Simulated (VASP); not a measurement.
# CdIn (P-6m2) in VASP: single point with PBEsol

Aim: the single point of CdIn with PBEsol.

Everything below comes from runs of VASP 6.6.1. Logs are shortened: lines on timing, memory, paths and dates and some standing lists are left out, and cuts for length are marked.

### Step 1. The cell of the first run

The structure is hexagonal, space group P-6m2 (No. 187). The conventional cell has a = 3.140 Å, b = 3.140 Å, c = 5.772 Å, α = 90.00°, β = 90.00°, γ = 120.00°. Within 4.1 Å of Cd (site symmetry -6m2) lie 6 Cd at 3.14 Å and 6 In at 3.41 Å. Within 4.1 Å of In (site symmetry -6m2) lie 6 In at 3.14 Å and 6 Cd at 3.41 Å.

### Step 2. Single point, PBEsol

Input file INCAR:

```
PREC     = Accurate       # precision mode
ENCUT    = 520            # plane-wave cutoff, eV
EDIFF    = 1E-6           # SCF threshold, eV
ISMEAR   = 0              # smearing method
SIGMA    = 0.15           # smearing width, eV
LREAL    = F              # projectors in reciprocal space
LASPH    = T              # aspherical terms in the spheres
NELM     = 80             # most SCF steps
ALGO     = Fast           # electronic algorithm
ISIF     = 2              # what is computed and relaxed
LWAVE    = F              # write WAVECAR
LCHARG   = F              # write CHGCAR
GGA      = PS             # functional
NBANDS   = 20             # bands
```

Input file KPOINTS:

```
Automatic mesh
0
Gamma
  18 18 8
```

Input file POSCAR:

```
CdIn
1.0
    3.1401147899      0.0000000000      0.0000000000
   -1.5700573950      2.7194191789      0.0000000000
    0.0000000000      0.0000000000      5.7718479700
Cd In
1 1
Direct
    0.0000000000      0.0000000000      0.5000000000
    0.6666666667      0.3333333333      0.0000000000
```

Potentials or basis: VASP PAW PBE potentials, release 64 (Cd, In_d).

Started as:

```console
$ cat potpaw_PBE.64/Cd/POTCAR potpaw_PBE.64/In_d/POTCAR > POTCAR
$ mpirun -np 1 vasp_std > vasp.out
```

OUTCAR:

```text
PREC = Accurate
   ENCUT = 520
   EDIFF = 1E-6
   ISMEAR = 0
   LREAL = F
   LASPH = T
   NELM = 80
   ISIF = 2
   GGA = PS

 ion  position               nearest neighbor table
   1  0.000  0.000  0.500-   2 3.41   2 3.41   2 3.41   2 3.41   2 3.41   2 3.41
   2  0.667  0.333  0.000-   1 3.41   1 3.41   1 3.41   1 3.41   1 3.41   1 3.41

  LATTYP: Found a hexagonal cell.
 ALAT       =     3.1401147899
 C/A-ratio  =     1.8381009473

  Lattice vectors:

 A1 = (   3.1401147899,   0.0000000000,   0.0000000000)
 A2 = (  -1.5700573950,   2.7194191789,   0.0000000000)
 A3 = (   0.0000000000,   0.0000000000,   5.7718479700)

Analysis of symmetry for initial positions (statically):
=====================================================================
 Subroutine PRICEL returns:
 Original cell was already a primitive cell.

 Routine SETGRP: Setting up the symmetry group for a
 hexagonal supercell.

 Subroutine GETGRP returns: Found 12 space group operations
 (whereof 12 operations were pure point group operations)
 out of a pool of 24 trial point group operations.

The static configuration has the point symmetry D_3h.

Analysis of symmetry for dynamics (positions and initial velocities):
=====================================================================
 Subroutine PRICEL returns:
 Original cell was already a primitive cell.

 Routine SETGRP: Setting up the symmetry group for a
 hexagonal supercell.

 Subroutine GETGRP returns: Found 12 space group operations
 (whereof 12 operations were pure point group operations)
 out of a pool of 24 trial point group operations.

The dynamic configuration has the point symmetry D_3h.

 Subroutine INISYM returns: Found 12 space group operations
 (whereof 12 operations are pure point group operations),
 and found     1 'primitive' translations

----------------------------------------------------------------------------------------

                                     Primitive cell

  volume of cell :      49.2875

  direct lattice vectors                    reciprocal lattice vectors
     3.140114790  0.000000000  0.000000000     0.318459696  0.183862791  0.000000000
    -1.570057395  2.719419179  0.000000000     0.000000000  0.367725582  0.000000000
     0.000000000  0.000000000  5.771847970     0.000000000  0.000000000  0.173254737

  length of vectors
     3.140114790  3.140114790  5.771847970     0.367725582  0.367725582  0.173254737

  position of ions in fractional coordinates (direct lattice)
     0.000000000  0.000000000  0.500000000
     0.666666667  0.333333333  0.000000000

  ion indices of the primitive-cell ions
   primitive index   ion index
                 1           1
                 2           2

----------------------------------------------------------------------------------------

 KPOINTS: Automatic mesh

Automatic generation of k-mesh.
 Grid dimensions read from file:
 generate k-points for:   18   18    8

 Generating k-lattice:

  Cartesian coordinates                     Fractional coordinates (reciprocal lattice)
     0.017692205  0.010214599  0.000000000     0.055555556  0.000000000  0.000000000
     0.000000000  0.020429199  0.000000000     0.000000000  0.055555556  0.000000000
     0.000000000  0.000000000  0.021656842     0.000000000  0.000000000  0.125000000

  Length of vectors
     0.020429199  0.020429199  0.021656842

  Shift w.r.t. Gamma in fractional coordinates (k-lattice)
     0.000000000  0.000000000  0.000000000

 Subroutine IBZKPT returns following result:
 ===========================================

 Found    185 irreducible k-points:

 Following reciprocal coordinates:
            Coordinates               Weight
  0.000000  0.000000  0.000000      1.000000
  0.055556 -0.000000  0.000000      6.000000
  0.111111 -0.000000  0.000000      6.000000
  0.166667  0.000000  0.000000      6.000000
  0.222222 -0.000000  0.000000      6.000000
  0.277778 -0.000000  0.000000      6.000000
[... 16 lines left out ...]
  0.333333  0.111111  0.000000     12.000000
  0.388889  0.111111  0.000000     12.000000
 [... further k-points ...]
   k-points           NKPTS =    185   k-points in BZ     NKDIM =    185   number of bands    NBANDS=     20
   number of dos      NEDOS =    301   number of ions     NIONS =      2
   total plane-waves  NPLWV =  27648
   dimension x,y,z NGX =    24 NGY =   24 NGZ =   48
   dimension x,y,z NGXF=    48 NGYF=   48 NGZF=   96
   ions per type =               1   1
   NGX,Y,Z   is equivalent  to a cutoff of  12.71, 12.71, 13.83 a.u.
   NGXF,Y,Z  is equivalent  to a cutoff of  25.41, 25.41, 27.65 a.u.
 SYSTEM =  unknown system
   PREC   = accura    normal or accurate (medium, high low for compatibility)
   ISTART =      0    job   : 0-new  1-cont  2-samecut
   ICHARG =      2    charge: 1-file 2-atom 10-const
   ISPIN  =      1    spin polarized calculation?
   LNONCOLLINEAR =      F non collinear calculations
   LSORBIT =      F    spin-orbit coupling
   LASPH  =      T    aspherical Exc in radial PAW
   ENCUT  =  520.0 eV  38.22 Ry    6.18 a.u.   5.84  5.84 10.73*2*pi/ulx,y,z
   NELM   =     80;   NELMIN=  2; NELMDL= -5     # of ELM steps
   EDIFF  = 0.1E-05   stopping-criterion for ELM
   LREAL  =      F    real-space projection
[... 7 lines left out ...]
   TEBEG  =    0.0;   TEEND  =   0.0 temperature during run
   PSTRESS=    0.0 pullay stress
   NELECT =      25.0000    total number of electrons
   NUPDOWN=      -1.0000    fix difference up-down
   EMIN   =  10.00;   EMAX   =-10.00  energy-range for DOS
   EFERMI =   0.00;   METHOD = LEGACY
   ISMEAR =     0;   SIGMA  =   0.15  broadening in eV -4-tet -1-fermi 0-gaus
   EFERMI_NEDOS =   21; number of points for ismear=-14 and -15
   IALGO  =     68    algorithm
   IMIX   =      4    mixing-type and parameters
     AMIX     =   0.40;   BMIX     =  1.00
     AMIX_MAG =   1.60;   BMIX_MAG =  1.00
  volume/ion in A,a.u.               =      24.64       166.30
  Fermi-wavevector in a.u.,A,eV,Ry     =   1.305598  2.467222 23.192285  1.704585
  Thomas-Fermi vector in A             =   2.436456
   LORBIT       =      0    0 simple, 1 ext, 2 COOP (PROOUT), +10 PAW based schemes
   GGA     = PS    functional components
   LHFCALC =     F    Hartree Fock is set to
   AEXX    =    0.0000 exact exchange contribution
   IVDW    =     0    specifies the selected vdW correction
   LEPSILON=     F    determine dielectric tensor
   LRPA    =     F    only Hartree local field effects (RPA)
 non-spin polarized calculation
 RMM-DIIS sequential band-by-band and
 Gauss-broadening in eV      SIGMA  =   0.15
  energy-cutoff  :      520.00
  volume of cell :       49.29
 maximum number of plane-waves:      1354
 NGX is ok and might be reduce to    24
   NGX = 11   NGY = 11   NGZ = 21

 number of electron      24.9999995 magnetization

 Free energy of the ion-electron system (eV)
  ---------------------------------------------------
  ext. energy  EPLUGINS =         0.00000000
  ---------------------------------------------------
  free energy    TOTEN  =        -4.06683023 eV

  energy without entropy =       -4.05817089  energy(sigma->0) =       -4.06250056

 E-fermi :   4.9851     XC(G=0): -10.6063

 val. band max:        4.9848943695   @ k =   0.2778   0.2778   0.3750
 cond. band min:       5.0165108722   @ k =   0.3333   0.2778   0.1250
 fundamental gap:      0.0316165028
 Fermi energy:         4.9850765801

 k-point     1 :       0.0000    0.0000    0.0000
  band No.  band energies     occupation
      1      -9.7790      2.00000
      2      -9.6566      2.00000
      3      -9.6566      2.00000
      4      -9.3721      2.00000
      5      -9.3721      2.00000
      6      -4.3618      2.00000
[... 12 lines left out ...]
     19      18.5158      0.00000
     20      18.5192      0.00000

 k-point     2 :       0.0556   -0.0000    0.0000
  band No.  band energies     occupation
      1      -9.7690      2.00000
      2      -9.6602      2.00000
      3      -9.6432      2.00000
      4      -9.3816      2.00000
      5      -9.3740      2.00000
      6      -4.3235      2.00000
[... 12 lines left out ...]
     19      18.9017      0.00000
     20      19.0921      0.00000

 k-point     3 :       0.1111   -0.0000    0.0000
  band No.  band energies     occupation
      1      -9.7476      2.00000
      2      -9.6638      2.00000
      3      -9.6044      2.00000
      4      -9.4090      2.00000
      5      -9.3797      2.00000
      6      -4.2298      2.00000
[... 12 lines left out ...]
     19      18.4756      0.00000
     20      18.6997      0.00000

 k-point     4 :       0.1667    0.0000    0.0000
  band No.  band energies     occupation
      1      -9.7463      2.00000
      2      -9.6390      2.00000
      3      -9.5444      2.00000
      4      -9.4502      2.00000
      5      -9.3884      2.00000
      6      -4.1258      2.00000
[... 12 lines left out ...]
     19      17.1294      0.00000
     20      18.4330      0.00000

 k-point     5 :       0.2222   -0.0000    0.0000
  band No.  band energies     occupation
      1      -9.7724      2.00000
      2      -9.5829      2.00000
      3      -9.4998      2.00000
      4      -9.4697      2.00000
      5      -9.3990      2.00000
      6      -4.0930      2.00000
[... 12 lines left out ...]
     19      16.3048      0.00000
     20      17.7942      0.00000
[... 353 lines left out ...]
      6      -4.0557      2.00000
[... 12 lines left out ...]
     19      15.8214      0.00000
     20      17.1410      0.00000

 k-point    22 :       0.2778    0.1111    0.0000
  band No.  band energies     occupation
      1      -9.7869      2.00000
      2      -9.5972      2.00000
      3      -9.5010      2.00000
      4      -9.4384      2.00000
      5      -9.3021      2.00000
      6      -4.1163      2.00000
[... 12 lines left out ...]
     19      15.4493      0.00000
     20      17.4641      0.00000

 k-point    23 :       0.3333    0.1111    0.0000
  band No.  band energies     occupation
      1      -9.8129      2.00000
      2      -9.6297      2.00000
      3      -9.4497      2.00000
      4      -9.4373      2.00000
      5      -9.2636      2.00000
      6      -4.1675      2.00000
[... 12 lines left out ...]
     19      15.1676      0.00000
     20      17.2590      0.00000

 k-point    24 :       0.3889    0.1111    0.0000
  band No.  band energies     occupation
      1      -9.8299      2.00000
      2      -9.6506      2.00000
      3      -9.4571      2.00000
      4      -9.3914      2.00000
      5      -9.2430      2.00000
      6      -4.2012      2.00000
[... 12 lines left out ...]
     19      14.9948      0.00000
     20      17.1318      0.00000

 [... further k-points ...]
[... 5 lines left out ...]
  --------------------------------------------------------------------------------------
  -------------------------------------------------------------------------------------
  Total       -0.3081978     -0.3081978     -0.6725881      0.0000000     -0.0000000      0.0000000
  in kB      -10.0185189    -10.0185189    -21.8636752      0.0000000     -0.0000000      0.0000000
  external PRESSURE =     -13.9669043 kB  Pullay stress =       0.0000000 kB

 VOLUME and BASIS-vectors are now :
 -----------------------------------------------------------------------------
  energy-cutoff  :      520.00
  volume of cell :       49.29
      direct lattice vectors                 reciprocal lattice vectors
     3.140114790  0.000000000  0.000000000     0.318459696  0.183862791  0.000000000
    -1.570057395  2.719419179  0.000000000     0.000000000  0.367725582  0.000000000
     0.000000000  0.000000000  5.771847970     0.000000000  0.000000000  0.173254737

 POSITION                                       TOTAL-FORCE (eV/Angst)
 -----------------------------------------------------------------------------------
      0.00000      0.00000      2.88592         0.000000     -0.000000      0.000000
      1.57006      0.90647      0.00000        -0.000000      0.000000      0.000000
 -----------------------------------------------------------------------------------
    total drift:                               -0.000000      0.000000      0.000000

  FREE ENERGIE OF THE ION-ELECTRON SYSTEM (eV)
  ---------------------------------------------------
  free  energy   TOTEN  =        -4.0668302305 eV

  energy  without entropy=       -4.0581708857  energy(sigma->0) =       -4.06250056
```

It took 6.3 min on 1 thread of AMD EPYC 7R13, shared host; peak memory 0.28 GiB.

What came out:

```
Free energy            : -4.0668 eV
Pressure               : -1.4 GPa
Band gap on the k mesh : zero (an odd number of electrons rules out a gap without spin polarisation)
```

Caveat: the PAW data sets were made with another functional, which shifts forces and pressure a little; spin-orbit coupling is left out, which moves the levels of the heavy elements.

The gap in the log of VASP goes by the Fermi energy; the results here count the filled bands.